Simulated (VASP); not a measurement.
LaTe, 2 atoms in the cell. The structure is cubic, space group Fm-3m (No. 225). The conventional cell has a = 6.436 Å, b = 6.436 Å, c = 6.436 Å, α = 90.00°, β = 90.00°, γ = 90.00°. Around La (site symmetry m-3m) lie 6 Te at 3.22 Å. Around Te (site symmetry m-3m) lie 6 La at 3.22 Å. 

```yaml
Program: VASP 6.6.1
Task: relaxation of cell and atoms
Functional: optB88-vdW
Potentials_or_basis: VASP PAW PBE potentials, release 64 (La, Te)
Cutoff: 600 eV
k_mesh: 7 × 7 × 7
Occupations: fermi-dirac, width 0.05 eV
Spin: no spin polarisation
Further_INCAR_settings: ALGO = Normal; EDIFF = 1e-07; IBRION = 2; EDIFFG = -0.01; NSW = 40; ISIF = 3
```

Potentials or basis: VASP PAW PBE potentials, release 64 (La, Te).

Launch:

```bash
$ cat potpaw_PBE.64/La/POTCAR potpaw_PBE.64/Te/POTCAR > POTCAR
$ mpirun -np 1 vasp_std > vasp.out
```

Hardware: 1 thread of Intel(R) Xeon(R) Platinum 8259CL CPU @ 2.50GHz (Skylake/Cascade Lake), on a shared host.

Estimate the wall time of this run.

Wall time 7.9 min on 1 thread of Intel(R) Xeon(R) Platinum 8259CL CPU @ 2.50GHz (Skylake/Cascade Lake), with other jobs on the host, peak memory 0.48 GiB. Counts: scf iterations 56, k points 20, ion steps 3.
